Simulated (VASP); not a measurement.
# Al in VASP: further runs

Al is run at these levels: LDA; tasks: relaxation of the atoms.

All numbers are computed with VASP 6.6.1; they aren't measurements. Logs are shortened: lines on timing, memory, paths and dates and some standing lists are left out, and cuts for length are marked.

## 1. The cell of the first run

The cell holds a slab with vacuum, 3 atoms: a = 2.817 Å, b = 2.817 Å, c = 17.984 Å, α = 90.00°, β = 90.00°, γ = 90.00°.

## 2. Relaxation of the atoms, LDA

INCAR reads:

```
SYSTEM = Al
ALGO = Normal ; DIPOL = 0.5 0.5 0.500
EDIFF = 1E-6 ; EDIFFG = -0.03
ENCUT = 520 ; GGA = CA
IBRION = 2 ; IDIPOL = 3
ISIF = 2 ; ISMEAR = 0
LASPH = .TRUE. ; LCHARG = .FALSE.
LDIPOL = .TRUE. ; LREAL = .FALSE.
LWAVE = .FALSE. ; NELM = 100
NSW = 70 ; PREC = Accurate
SIGMA = 0.1
```

KPOINTS reads:

```
k-points
0
G
  10 10 1
  0 0 0
```

POSCAR reads:

```
Al
1.0
    2.8171865510      0.0000000000      0.0000000000
    0.0000000000      2.8171865510      0.0000000000
    0.0000000000      0.0000000000     17.9841034281
Al
3
Selective dynamics
Direct
    0.5000000000      0.5000000000      0.3892326369  F F F
    0.0000000000      0.0000000000      0.5000000000  T T T
    0.5000000000      0.5000000000      0.6107673631  T T T
```

Potentials or basis: VASP PAW LDA potentials, release 64 (Al).

Run with:

```console
$ cat potpaw_LDA.64/Al/POTCAR > POTCAR
$ mpirun -np 1 vasp_std > vasp.out
```

OUTCAR:

```text
SYSTEM = Al
   EDIFF = 1E-6
   EDIFFG = -0.03
   ENCUT = 520
   GGA = CA
   IBRION = 2
   ISIF = 2
   ISMEAR = 0
   LASPH = .TRUE.
   LREAL = .FALSE.
   NELM = 100
   NSW = 70
   PREC = Accurate

 ion  position               nearest neighbor table
   1  0.500  0.500  0.389-   2 2.82   2 2.82   2 2.82   2 2.82
   2  0.000  0.000  0.500-   1 2.82   3 2.82   1 2.82   3 2.82   1 2.82   3 2.82   1 2.82   3 2.82

   3  0.500  0.500  0.611-   2 2.82   2 2.82   2 2.82   2 2.82

  LATTYP: Found a simple tetragonal cell.
 ALAT       =     2.8171865510
 C/A-ratio  =     6.3837105220

  Lattice vectors:

 A1 = (   2.8171865510,   0.0000000000,   0.0000000000)
 A2 = (   0.0000000000,   2.8171865510,   0.0000000000)
 A3 = (   0.0000000000,   0.0000000000,  17.9841034281)

Analysis of symmetry for initial positions (statically):
=====================================================================
 Subroutine PRICEL returns:
 Original cell was already a primitive cell.

 Routine SETGRP: Setting up the symmetry group for a
 simple tetragonal supercell.

 Subroutine GETGRP returns: Found 16 space group operations
 (whereof 16 operations were pure point group operations)
 out of a pool of 16 trial point group operations.

The static configuration has the point symmetry D_4h.

Analysis of symmetry for dynamics (positions and initial velocities):
=====================================================================
 Subroutine PRICEL returns:
 Original cell was already a primitive cell.

 Routine SETGRP: Setting up the symmetry group for a
 simple tetragonal supercell.

 Subroutine GETGRP returns: Found 16 space group operations
 (whereof 16 operations were pure point group operations)
 out of a pool of 16 trial point group operations.

The dynamic configuration has the point symmetry D_4h.

Analysis of constrained symmetry for selective dynamics:
=====================================================================
 Subroutine PRICEL returns:
 Original cell was already a primitive cell.

 Routine SETGRP: Setting up the symmetry group for a
 simple tetragonal supercell.

 Subroutine GETGRP returns: Found  8 space group operations
 (whereof  8 operations were pure point group operations)
 out of a pool of 16 trial point group operations.

The constrained configuration has the point symmetry C_4v.

 Subroutine INISYM returns: Found  8 space group operations
 (whereof  8 operations are pure point group operations),
 and found     1 'primitive' translations

----------------------------------------------------------------------------------------

                                     Primitive cell

  volume of cell :     142.7316

  direct lattice vectors                    reciprocal lattice vectors
     2.817186551  0.000000000  0.000000000     0.354964069  0.000000000  0.000000000
     0.000000000  2.817186551  0.000000000     0.000000000  0.354964069  0.000000000
     0.000000000  0.000000000 17.984103428     0.000000000  0.000000000  0.055604662

  length of vectors
     2.817186551  2.817186551 17.984103428     0.354964069  0.354964069  0.055604662

  position of ions in fractional coordinates (direct lattice)
     0.500000000  0.500000000  0.389232637
     0.000000000  0.000000000  0.500000000
     0.500000000  0.500000000  0.610767363

  ion indices of the primitive-cell ions
   primitive index   ion index
                 1           1
                 2           2
                 3           3

----------------------------------------------------------------------------------------

 KPOINTS: k-points

Automatic generation of k-mesh.
 Grid dimensions read from file:
 generate k-points for:   10   10    1

 Generating k-lattice:

  Cartesian coordinates                     Fractional coordinates (reciprocal lattice)
     0.035496407  0.000000000  0.000000000     0.100000000  0.000000000  0.000000000
     0.000000000  0.035496407  0.000000000     0.000000000  0.100000000  0.000000000
     0.000000000  0.000000000  0.055604662     0.000000000  0.000000000  1.000000000

  Length of vectors
     0.035496407  0.035496407  0.055604662

  Shift w.r.t. Gamma in fractional coordinates (k-lattice)
     0.000000000  0.000000000  0.000000000

 Subroutine IBZKPT returns following result:
 ===========================================

 Found     21 irreducible k-points:

 Following reciprocal coordinates:
            Coordinates               Weight
  0.000000  0.000000  0.000000      1.000000
  0.100000  0.000000  0.000000      4.000000
  0.200000  0.000000  0.000000      4.000000
  0.300000  0.000000  0.000000      4.000000
  0.400000  0.000000  0.000000      4.000000
  0.500000  0.000000  0.000000      2.000000
[... 13 lines left out ...]
  0.500000  0.400000  0.000000      4.000000
  0.500000  0.500000  0.000000      1.000000
   k-points           NKPTS =     21   k-points in BZ     NKDIM =     21   number of bands    NBANDS=      8
   number of dos      NEDOS =    301   number of ions     NIONS =      3
   total plane-waves  NPLWV =  80640
   dimension x,y,z NGX =    24 NGY =   24 NGZ =  140
   dimension x,y,z NGXF=    48 NGYF=   48 NGZF=  280
   ions per type =               3
   NGX,Y,Z   is equivalent  to a cutoff of  14.16, 14.16, 12.94 a.u.
   NGXF,Y,Z  is equivalent  to a cutoff of  28.33, 28.33, 25.88 a.u.
 SYSTEM =  Al
   PREC   = accura    normal or accurate (medium, high low for compatibility)
   ISTART =      0    job   : 0-new  1-cont  2-samecut
   ICHARG =      2    charge: 1-file 2-atom 10-const
   ISPIN  =      1    spin polarized calculation?
   LNONCOLLINEAR =      F non collinear calculations
   LSORBIT =      F    spin-orbit coupling
   LASPH  =      T    aspherical Exc in radial PAW
   ENCUT  =  520.0 eV  38.22 Ry    6.18 a.u.   5.24  5.24 33.44*2*pi/ulx,y,z
   NELM   =    100;   NELMIN=  2; NELMDL= -5     # of ELM steps
   EDIFF  = 0.1E-05   stopping-criterion for ELM
   LREAL  =      F    real-space projection
   EDIFFG = -.3E-01   stopping-criterion for IOM
   NSW    =     70    number of steps for IOM
   IBRION =      2    ionic relax: 0-MD 1-quasi-New 2-CG
   NFREE  =      1    steps in history (QN), initial steepest desc. (CG)
   ISIF   =      2    stress and relaxation
   ISYM   =      2    0-nonsym 1-usesym 2-fastsym
   POTIM  = 0.5000    time-step for ionic-motion
   TEBEG  =    0.0;   TEEND  =   0.0 temperature during run
   PSTRESS=    0.0 pullay stress
   NELECT =       9.0000    total number of electrons
   NUPDOWN=      -1.0000    fix difference up-down
   EMIN   =  10.00;   EMAX   =-10.00  energy-range for DOS
   EFERMI =   0.00;   METHOD = LEGACY
   ISMEAR =     0;   SIGMA  =   0.10  broadening in eV -4-tet -1-fermi 0-gaus
   EFERMI_NEDOS =   21; number of points for ismear=-14 and -15
   IALGO  =     38    algorithm
   IMIX   =      4    mixing-type and parameters
     AMIX     =   0.40;   BMIX     =  1.00
     AMIX_MAG =   1.60;   BMIX_MAG =  1.00
  volume/ion in A,a.u.               =      47.58       321.07
  Fermi-wavevector in a.u.,A,eV,Ry     =   0.651602  1.231349  5.776830  0.424585
  Thomas-Fermi vector in A             =   1.721254
   LORBIT       =      0    0 simple, 1 ext, 2 COOP (PROOUT), +10 PAW based schemes
   GGA     = CA    functional components
   LHFCALC =     F    Hartree Fock is set to
   AEXX    =    0.0000 exact exchange contribution
   IVDW    =     0    specifies the selected vdW correction
   LEPSILON=     F    determine dielectric tensor
   LRPA    =     F    only Hartree local field effects (RPA)
 conjugate gradient relaxation of ions
 non-spin polarized calculation
 Gauss-broadening in eV      SIGMA  =   0.10
  energy-cutoff  :      520.00
  volume of cell :      142.73
 maximum number of plane-waves:      3872
 NGX is ok and might be reduce to    24
   NGX = 11   NGY = 11   NGZ = 67

--------------------------------------- Ionic step        1  -------------------------------------------

 number of electron       9.0000000 magnetization

 Free energy of the ion-electron system (eV)
  ---------------------------------------------------
  ext. energy  EPLUGINS =         0.00000000
  ---------------------------------------------------
  free energy    TOTEN  =       -11.50525890 eV

  energy without entropy =      -11.50100520  energy(sigma->0) =      -11.50313205

------------------------ aborting loop because EDIFF is reached ----------------------------------------

  FORCE on cell =-STRESS in cart. coord.  units (eV):
  Direction    XX          YY          ZZ          XY          YZ          ZX
  --------------------------------------------------------------------------------------
  -------------------------------------------------------------------------------------
  Total       -1.9499465     -1.9499465      1.1668806      0.0000000      0.0000000      0.0000000
  in kB      -21.8883620    -21.8883620     13.0983618      0.0000000      0.0000000      0.0000000
  external PRESSURE =     -10.2261208 kB  Pullay stress =       0.0000000 kB
[... 166 lines left out ...]
  FREE ENERGIE OF THE ION-ELECTRON SYSTEM (eV)
  ---------------------------------------------------
  free  energy   TOTEN  =       -11.5189568927 eV

  energy  without entropy=      -11.5140931142  energy(sigma->0) =      -11.51652500

 dipolmoment           0.000000      0.000000     -0.000311 electrons x Angstroem

--------------------------------------- Ionic step        6  -------------------------------------------

 number of electron       9.0000000 magnetization

 dipolmoment           0.000000      0.000000      0.000452 electrons x Angstroem

 Free energy of the ion-electron system (eV)
  ---------------------------------------------------
  ext. energy  EPLUGINS =         0.00000000
  ---------------------------------------------------
  free energy    TOTEN  =       -11.52160259 eV

  energy without entropy =      -11.51685232  energy(sigma->0) =      -11.51922745

 E-fermi :  -0.3075     XC(G=0):  -4.7021

 val. band max:       -0.3442882004   @ k =   0.5000   0.2000   0.0000
 cond. band min:      -0.2804027637   @ k =   0.5000   0.0000   0.0000
 fundamental gap:      0.0638854368
 Fermi energy:        -0.3074517811

 k-point     1 :       0.0000    0.0000    0.0000
  band No.  band energies     occupation
      1     -10.6350      2.00000
      2      -8.4520      2.00000
      3      -5.1462      2.00000
      4      -2.1290      2.00000
      5       1.6718      0.00000
      6       3.6981      0.00000
      7       4.2245      0.00000
      8       6.0280      0.00000
[... 210 lines left out ...]
 k-point    21 :       0.5000    0.5000    0.0000
  band No.  band energies     occupation
      1      -2.2945      2.00000
      2      -2.2945      2.00000
      3      -1.0294      2.00000
      4      -0.6489      2.00000
      5      -0.2780      0.67655
      6      -0.2780      0.67655
      7       1.2664      0.00000
      8       1.3614      0.00000

------------------------ aborting loop because EDIFF is reached ----------------------------------------

 vacuum level on the upper side and lower side of the slab       (xc-potential included)        -0.302        -0.258

  FORCE on cell =-STRESS in cart. coord.  units (eV):
  Direction    XX          YY          ZZ          XY          YZ          ZX
  --------------------------------------------------------------------------------------
  -------------------------------------------------------------------------------------
  Total       -1.9940388     -1.9940388      0.0003048      0.0000000      0.0000000     -0.0000000
  in kB      -22.3833037    -22.3833037      0.0034212      0.0000000      0.0000000     -0.0000000
  external PRESSURE =     -14.9210621 kB  Pullay stress =       0.0000000 kB
[... 18 lines left out ...]
  FREE ENERGIE OF THE ION-ELECTRON SYSTEM (eV)
  ---------------------------------------------------
  free  energy   TOTEN  =       -11.5216025879 eV

  energy  without entropy=      -11.5168523179  energy(sigma->0) =      -11.51922745

 reached required accuracy - stopping structural energy minimisation

 vacuum level on the upper side and lower side of the slab         4.093         4.114
```

It took 3.2 min on 1 thread of AMD EPYC 7R13, shared host; peak memory 0.18 GiB.

Results:

| Quantity | Value |
| --- | --- |
| Free energy | -11.5216 eV |
| Energy gained by relaxing | 5.4 meV/atom |
| Ionic steps | 6 |

The path:
```csv
step,energy change (eV),largest force on free atoms (eV/Å),pressure (GPa)
1,0.0000,0.2933,-1.02
2,-0.0037,0.2337,-1.08
3,-0.0101,0.1509,-1.25
4,-0.0108,0.1933,-1.32
5,-0.0137,0.1305,-1.38
6,-0.0163,0.0171,-1.49
```

Final structure:
```
CELL_PARAMETERS angstrom
2.81719 0.00000 0.00000
0.00000 2.81719 0.00000
0.00000 0.00000 17.98410
ATOMIC_POSITIONS crystal
Al 0.50000 0.50000 0.38923
Al 0.00000 0.00000 0.50342
Al 0.50000 0.50000 0.61720
```

[end of part 1 of 3]
